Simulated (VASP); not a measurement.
# Fe3W (Pm-3m) in VASP: density of states with PBEsol

Aim: the density of states of Fe3W with PBEsol.

Program: VASP 6.6.1. These are calculated values, not measurements. Logs are shortened: lines on timing, memory, paths and dates and some standing lists are left out, and cuts for length are marked.

### Step 1. The structure

Symmetry: Pm-3m, No. 221, cubic system. Conventional cell: a = 3.634 Å, b = 3.634 Å, c = 3.634 Å, α = 90.00°, β = 90.00°, γ = 90.00°. Fe (site symmetry 4/mmm) is surrounded by 8 Fe at 2.57 Å and 4 W at 2.57 Å. Around W (site symmetry m-3m) lie 12 Fe at 2.57 Å.

The cell comes from a database or a generator and needn't be the stable form of this composition.

### Step 2. Density of states, PBEsol, collinear spin, typed start

Input file POSCAR:

```
Fe3W
1.0
    3.6335820000      0.0000000000      0.0000000000
    0.0000000000      3.6335820000      0.0000000000
    0.0000000000      0.0000000000      3.6335820000
Fe W
3 1
Direct
    0.0000000000      0.5000000000      0.5000000000
    0.5000000000      0.0000000000      0.5000000000
    0.5000000000      0.5000000000      0.0000000000
    0.0000000000      0.0000000000      0.0000000000
```

Input file INCAR.step1:

```
SYSTEM = Fe3W
PREC = Accurate
ENCUT = 520
EDIFF = 1E-6
ISMEAR = 0
SIGMA = 0.1
LREAL = .FALSE.
LASPH = .TRUE.
NELM = 150
ALGO = Normal
ISIF = 2
LWAVE = .FALSE.
LCHARG = .TRUE.
ISPIN = 2
MAGMOM = 3.5 3.5 3.5 0
LMAXMIX = 4
GGA = PS
NBANDS = 31
```

Input file KPOINTS.step1:

```
Automatic mesh
0
G
  7 7 7
  0 0 0
```

Input file INCAR.step2:

```
SYSTEM = Fe3W
PREC = Accurate
ENCUT = 520
EDIFF = 1E-6
ISMEAR = -5
SIGMA = 0.1
LREAL = .FALSE.
LASPH = .TRUE.
NELM = 150
ALGO = Normal
ISIF = 2
LWAVE = .FALSE.
LCHARG = .FALSE.
ISPIN = 2
MAGMOM = 3.5 3.5 3.5 0
LORBIT = 10
LMAXMIX = 4
GGA = PS
NEDOS = 1001
ICHARG = 11
```

Input file KPOINTS.step2:

```
Automatic mesh
0
G
  11 11 11
  0 0 0
```

Potentials or basis: VASP PAW PBE potentials, release 64 (Fe, W_sv).

Run with:

```console
> cat potpaw_PBE.64/Fe/POTCAR potpaw_PBE.64/W_sv/POTCAR > POTCAR
> cp INCAR.step1 INCAR
> cp KPOINTS.step1 KPOINTS
> mpirun -np 1 vasp_std > vasp.out
> cp INCAR.step2 INCAR
> cp KPOINTS.step2 KPOINTS
> mpirun -np 1 vasp_std > vasp.out
```

OUTCAR:

```text
SYSTEM = Fe3W
   PREC = Accurate
   ENCUT = 520
   EDIFF = 1E-6
   ISMEAR = -5
   LREAL = .FALSE.
   LASPH = .TRUE.
   NELM = 150
   ISIF = 2
   ISPIN = 2
   LORBIT = 10
   GGA = PS
   ICHARG = 11

 ion  position               nearest neighbor table
   1  0.000  0.500  0.500-   2 2.57   3 2.57   4 2.57   3 2.57   4 2.57   2 2.57   4 2.57   4 2.57
                             2 2.57   3 2.57   3 2.57   2 2.57
   2  0.500  0.000  0.500-   1 2.57   3 2.57   4 2.57   3 2.57   4 2.57   1 2.57   3 2.57   3 2.57
                             1 2.57   4 2.57   4 2.57   1 2.57
   3  0.500  0.500  0.000-   1 2.57   2 2.57   4 2.57   1 2.57   2 2.57   2 2.57   4 2.57   2 2.57
                             1 2.57   4 2.57   1 2.57   4 2.57
   4  0.000  0.000  0.000-   1 2.57   2 2.57   3 2.57   1 2.57   2 2.57   1 2.57   3 2.57   1 2.57
                             2 2.57   3 2.57   2 2.57   3 2.57

  LATTYP: Found a simple cubic cell.
 ALAT       =     3.6335820000

  Lattice vectors:

 A1 = (   3.6335820000,   0.0000000000,   0.0000000000)
 A2 = (   0.0000000000,   3.6335820000,   0.0000000000)
 A3 = (   0.0000000000,   0.0000000000,   3.6335820000)

Analysis of symmetry for initial positions (statically):
=====================================================================
 Subroutine PRICEL returns:
 Original cell was already a primitive cell.

 Routine SETGRP: Setting up the symmetry group for a
 simple cubic supercell.

 Subroutine GETGRP returns: Found 48 space group operations
 (whereof 48 operations were pure point group operations)
 out of a pool of 48 trial point group operations.

The static configuration has the point symmetry O_h .

Analysis of symmetry for dynamics (positions and initial velocities):
=====================================================================
 Subroutine PRICEL returns:
 Original cell was already a primitive cell.

 Routine SETGRP: Setting up the symmetry group for a
 simple cubic supercell.

 Subroutine GETGRP returns: Found 48 space group operations
 (whereof 48 operations were pure point group operations)
 out of a pool of 48 trial point group operations.

The dynamic configuration has the point symmetry O_h .

Analysis of structural, dynamic, and magnetic symmetry:
=====================================================================
 Subroutine PRICEL returns:
 Original cell was already a primitive cell.

 Routine SETGRP: Setting up the symmetry group for a
 simple cubic supercell.

 Subroutine GETGRP returns: Found 48 space group operations
 (whereof 48 operations were pure point group operations)
 out of a pool of 48 trial point group operations.

The overall configuration has the point symmetry O_h .

 Subroutine INISYM returns: Found 48 space group operations
 (whereof 48 operations are pure point group operations),
 and found     1 'primitive' translations

----------------------------------------------------------------------------------------

                                     Primitive cell

  volume of cell :      47.9739

  direct lattice vectors                    reciprocal lattice vectors
     3.633582000  0.000000000  0.000000000     0.275210522  0.000000000  0.000000000
     0.000000000  3.633582000  0.000000000     0.000000000  0.275210522  0.000000000
     0.000000000  0.000000000  3.633582000     0.000000000  0.000000000  0.275210522

  length of vectors
     3.633582000  3.633582000  3.633582000     0.275210522  0.275210522  0.275210522

  position of ions in fractional coordinates (direct lattice)
     0.000000000  0.500000000  0.500000000
     0.500000000  0.000000000  0.500000000
     0.500000000  0.500000000  0.000000000
     0.000000000  0.000000000  0.000000000

  ion indices of the primitive-cell ions
   primitive index   ion index
                 1           1
                 2           2
                 3           3
                 4           4

----------------------------------------------------------------------------------------

 KPOINTS: Automatic mesh

Automatic generation of k-mesh.
 Grid dimensions read from file:
 generate k-points for:   11   11   11

 Generating k-lattice:

  Cartesian coordinates                     Fractional coordinates (reciprocal lattice)
     0.025019138  0.000000000  0.000000000     0.090909091  0.000000000  0.000000000
     0.000000000  0.025019138  0.000000000     0.000000000  0.090909091  0.000000000
     0.000000000  0.000000000  0.025019138     0.000000000  0.000000000  0.090909091

  Length of vectors
     0.025019138  0.025019138  0.025019138

  Shift w.r.t. Gamma in fractional coordinates (k-lattice)
     0.000000000  0.000000000  0.000000000

 TETIRR: Found    651 inequivalent tetrahedra from     7986

 Subroutine IBZKPT returns following result:
 ===========================================

 Found     56 irreducible k-points:

 Following reciprocal coordinates:
            Coordinates               Weight
  0.000000  0.000000  0.000000      1.000000
  0.090909  0.000000  0.000000      6.000000
  0.181818  0.000000  0.000000      6.000000
  0.272727  0.000000  0.000000      6.000000
  0.363636  0.000000  0.000000      6.000000
  0.454545  0.000000  0.000000      6.000000
[... 16 lines left out ...]
  0.181818  0.090909  0.090909     24.000000
  0.272727  0.090909  0.090909     24.000000
 [... further k-points ...]
   k-points           NKPTS =     56   k-points in BZ     NKDIM =     56   number of bands    NBANDS=     28
   number of dos      NEDOS =   1001   number of ions     NIONS =      4
   total plane-waves  NPLWV =  21952
   dimension x,y,z NGX =    28 NGY =   28 NGZ =   28
   dimension x,y,z NGXF=    56 NGYF=   56 NGZF=   56
   ions per type =               3   1
   NGX,Y,Z   is equivalent  to a cutoff of  12.81, 12.81, 12.81 a.u.
   NGXF,Y,Z  is equivalent  to a cutoff of  25.62, 25.62, 25.62 a.u.
 SYSTEM =  Fe3W
   PREC   = accura    normal or accurate (medium, high low for compatibility)
   ISTART =      0    job   : 0-new  1-cont  2-samecut
   ICHARG =     11    charge: 1-file 2-atom 10-const
   ISPIN  =      2    spin polarized calculation?
   LNONCOLLINEAR =      F non collinear calculations
   LSORBIT =      F    spin-orbit coupling
   LASPH  =      T    aspherical Exc in radial PAW
   ENCUT  =  520.0 eV  38.22 Ry    6.18 a.u.   6.76  6.76  6.76*2*pi/ulx,y,z
   NELM   =    150;   NELMIN=  2; NELMDL=  0     # of ELM steps
   EDIFF  = 0.1E-05   stopping-criterion for ELM
   LREAL  =      F    real-space projection
   EDIFFG = 0.1E-04   stopping-criterion for IOM
   NSW    =      0    number of steps for IOM
   IBRION =     -1    ionic relax: 0-MD 1-quasi-New 2-CG
   NFREE  =      0    steps in history (QN), initial steepest desc. (CG)
   ISIF   =      2    stress and relaxation
   ISYM   =      2    0-nonsym 1-usesym 2-fastsym
   POTIM  = 0.5000    time-step for ionic-motion
   TEBEG  =    0.0;   TEEND  =   0.0 temperature during run
   PSTRESS=    0.0 pullay stress
   NELECT =      38.0000    total number of electrons
   NUPDOWN=      -1.0000    fix difference up-down
   EMIN   =  10.00;   EMAX   =-10.00  energy-range for DOS
   EFERMI =   0.00;   METHOD = LEGACY
   ISMEAR =    -5;   SIGMA  =   0.10  broadening in eV -4-tet -1-fermi 0-gaus
   EFERMI_NEDOS =   21; number of points for ismear=-14 and -15
   IALGO  =     38    algorithm
   IMIX   =      4    mixing-type and parameters
     AMIX     =   0.40;   BMIX     =  1.00
     AMIX_MAG =   1.60;   BMIX_MAG =  1.00
  volume/ion in A,a.u.               =      11.99        80.94
  Fermi-wavevector in a.u.,A,eV,Ry     =   1.514727  2.862419 31.217183  2.294398
  Thomas-Fermi vector in A             =   2.624346
   LORBIT       =     10    0 simple, 1 ext, 2 COOP (PROOUT), +10 PAW based schemes
   GGA     = PS    functional components
   LHFCALC =     F    Hartree Fock is set to
   AEXX    =    0.0000 exact exchange contribution
   IVDW    =     0    specifies the selected vdW correction
   LEPSILON=     F    determine dielectric tensor
   LRPA    =     F    only Hartree local field effects (RPA)
 spin polarized calculation
 Fermi weights with tetrahedron method with Bloechl corrections
  energy-cutoff  :      520.00
  volume of cell :       47.97
 maximum number of plane-waves:      1319
 NGX is ok and might be reduce to    28

 number of electron      37.9999991 magnetization       2.0581530

 Free energy of the ion-electron system (eV)
  ---------------------------------------------------
  ext. energy  EPLUGINS =         0.00000000
  ---------------------------------------------------
  free energy    TOTEN  =       -40.47055305 eV

  energy without entropy =      -40.47055305  energy(sigma->0) =      -40.47055305

 E-fermi :   7.7547     XC(G=0): -13.6824

 val. band max:        7.8984237930   @ k =   0.4545   0.4545   0.4545
 cond. band min:       7.7293728180   @ k =   0.4545   0.1818   0.1818
 fundamental gap:     -0.1690509750
 Fermi energy:         7.7546618186

 spin component 1

 k-point     1 :       0.0000    0.0000    0.0000
  band No.  band energies     occupation
      1     -66.2095      1.00000
      2     -30.3803      1.00000
      3     -30.3803      1.00000
      4     -30.3803      1.00000
      5      -1.1436      1.00000
      6       2.1888      1.00000
[... 20 lines left out ...]
     27      11.3776      0.00000
     28      11.3776      0.00000

 k-point     2 :       0.0909    0.0000    0.0000
  band No.  band energies     occupation
      1     -66.2093      1.00000
      2     -30.3854      1.00000
      3     -30.3806      1.00000
      4     -30.3806      1.00000
      5      -1.0239      1.00000
      6       2.2604      1.00000
[... 674 lines left out ...]
 k-point    24 :       0.2727    0.0909    0.0909
  band No.  band energies     occupation
      1     -66.2082      1.00000
      2     -30.4160      1.00000
      3     -30.3880      1.00000
      4     -30.3860      1.00000
      5       0.0891      1.00000
      6       2.8315      1.00000
[... 20 lines left out ...]
     27      14.0527      0.00000
     28      14.1084      0.00000

 [... further k-points ...]

 spin component 2

 k-point     1 :       0.0000    0.0000    0.0000
  band No.  band energies     occupation
      1     -66.3406      1.00000
      2     -30.5549      1.00000
      3     -30.5549      1.00000
      4     -30.5549      1.00000
      5      -1.1126      1.00000
      6       2.4427      1.00000
[... 20 lines left out ...]
     27      11.5505      0.00000
     28      11.5505      0.00000

 k-point     2 :       0.0909    0.0000    0.0000
  band No.  band energies     occupation
      1     -66.3404      1.00000
      2     -30.5599      1.00000
      3     -30.5552      1.00000
      4     -30.5552      1.00000
      5      -0.9927      1.00000
      6       2.5131      1.00000
[... 674 lines left out ...]
 k-point    24 :       0.2727    0.0909    0.0909
  band No.  band energies     occupation
      1     -66.3392      1.00000
      2     -30.5905      1.00000
      3     -30.5625      1.00000
      4     -30.5606      1.00000
      5       0.1216      1.00000
      6       3.0917      1.00000
[... 20 lines left out ...]
     27      14.2518      0.00000
     28      14.2569      0.00000

 [... further k-points ...]

------------------------ aborting loop because EDIFF is reached ----------------------------------------

  FORCE on cell =-STRESS in cart. coord.  units (eV):
  Direction    XX          YY          ZZ          XY          YZ          ZX
  --------------------------------------------------------------------------------------
  -------------------------------------------------------------------------------------
  Total       -4.4155029     -4.4155029     -4.4155029     -0.0000000     -0.0000000      0.0000000
  in kB     -147.4639500   -147.4639500   -147.4639500     -0.0000000     -0.0000000      0.0000000
  external PRESSURE =    -147.4639500 kB  Pullay stress =       0.0000000 kB

 VOLUME and BASIS-vectors are now :
 -----------------------------------------------------------------------------
  energy-cutoff  :      520.00
  volume of cell :       47.97
      direct lattice vectors                 reciprocal lattice vectors
     3.633582000  0.000000000  0.000000000     0.275210522  0.000000000  0.000000000
     0.000000000  3.633582000  0.000000000     0.000000000  0.275210522  0.000000000
     0.000000000  0.000000000  3.633582000     0.000000000  0.000000000  0.275210522

 POSITION                                       TOTAL-FORCE (eV/Angst)
 -----------------------------------------------------------------------------------
      0.00000      1.81679      1.81679         0.000000      0.000000      0.000000
      1.81679      0.00000      1.81679         0.000000      0.000000      0.000000
      1.81679      1.81679      0.00000         0.000000      0.000000      0.000000
      0.00000      0.00000      0.00000         0.000000      0.000000      0.000000
 -----------------------------------------------------------------------------------
    total drift:                               -0.000000      0.000000      0.000000

  FREE ENERGIE OF THE ION-ELECTRON SYSTEM (eV)
  ---------------------------------------------------
  free  energy   TOTEN  =       -40.4705530476 eV

  energy  without entropy=      -40.4705530476  energy(sigma->0) =      -40.47055305

 total charge

# of ion       s       p       d       tot
------------------------------------------
    1        0.509   0.596   6.322   7.427
    2        0.509   0.596   6.322   7.427
    3        0.509   0.596   6.322   7.427
    4        2.446   6.328   3.297  12.071
--------------------------------------------------
tot          3.972   8.116  22.263  34.351

 magnetization (x)

# of ion       s       p       d       tot
------------------------------------------
    1       -0.000  -0.006   0.795   0.789
    2       -0.000  -0.006   0.795   0.789
    3       -0.000  -0.006   0.795   0.789
    4       -0.011  -0.019  -0.274  -0.304
--------------------------------------------------
tot         -0.011  -0.037   2.111   2.062
```

Wall time 2.7 min (1 thread of Intel Xeon Platinum 8488C (Sapphire Rapids), shared host); peak memory 0.24 GiB.

What came out:

| Property | Result |
| --- | --- |
| Net moment | 2.06 μB per cell |
| Site moments | Fe +0.79; W -0.30 μB |
| Valence electrons inside the program's atomic spheres | Fe 7.43; W 12.07 |

States per cell in windows of 1 eV (zero at the Fermi level; states under -8 eV left out):
```
from (eV)    up  down  Fe1_d_up  Fe2_d_up  Fe3_d_up  Fe1_d_down  Fe2_d_down  Fe3_d_down
     -8.0  0.17  0.16      0.00      0.00      0.00        0.00        0.00        0.00
     -7.0  0.31  0.30      0.01      0.01      0.01        0.00        0.00        0.00
     -6.0  0.73  0.51      0.06      0.06      0.06        0.03        0.03        0.03
     -5.0  1.98  1.68      0.27      0.27      0.27        0.16        0.16        0.16
     -4.0  2.70  2.36      0.55      0.55      0.55        0.40        0.40        0.40
     -3.0  2.67  1.86      0.64      0.64      0.64        0.36        0.36        0.36
     -2.0  4.75  3.57      1.26      1.26      1.26        0.86        0.86        0.86
     -1.0  3.05  3.58      0.87      0.87      0.87        0.96        0.96        0.96
      0.0  1.36  2.65      0.36      0.36      0.36        0.77        0.77        0.77
      1.0  3.72  3.00      0.67      0.67      0.67        0.65        0.65        0.65
      2.0  0.89  2.14      0.10      0.10      0.10        0.42        0.42        0.42
      3.0  0.54  0.63      0.05      0.05      0.05        0.08        0.08        0.08
      4.0  0.48  0.37      0.05      0.05      0.05        0.04        0.04        0.04
      5.0  0.64  0.67      0.06      0.06      0.06        0.07        0.07        0.07
      6.0  0.46  0.50      0.04      0.04      0.04        0.05        0.05        0.05
      7.0  0.31  0.34      0.02      0.02      0.02        0.03        0.03        0.03
```

Caveat: the PAW data sets were made with another functional, which shifts forces and pressure a little; tetrahedron occupations give inexact forces and stress in metals.
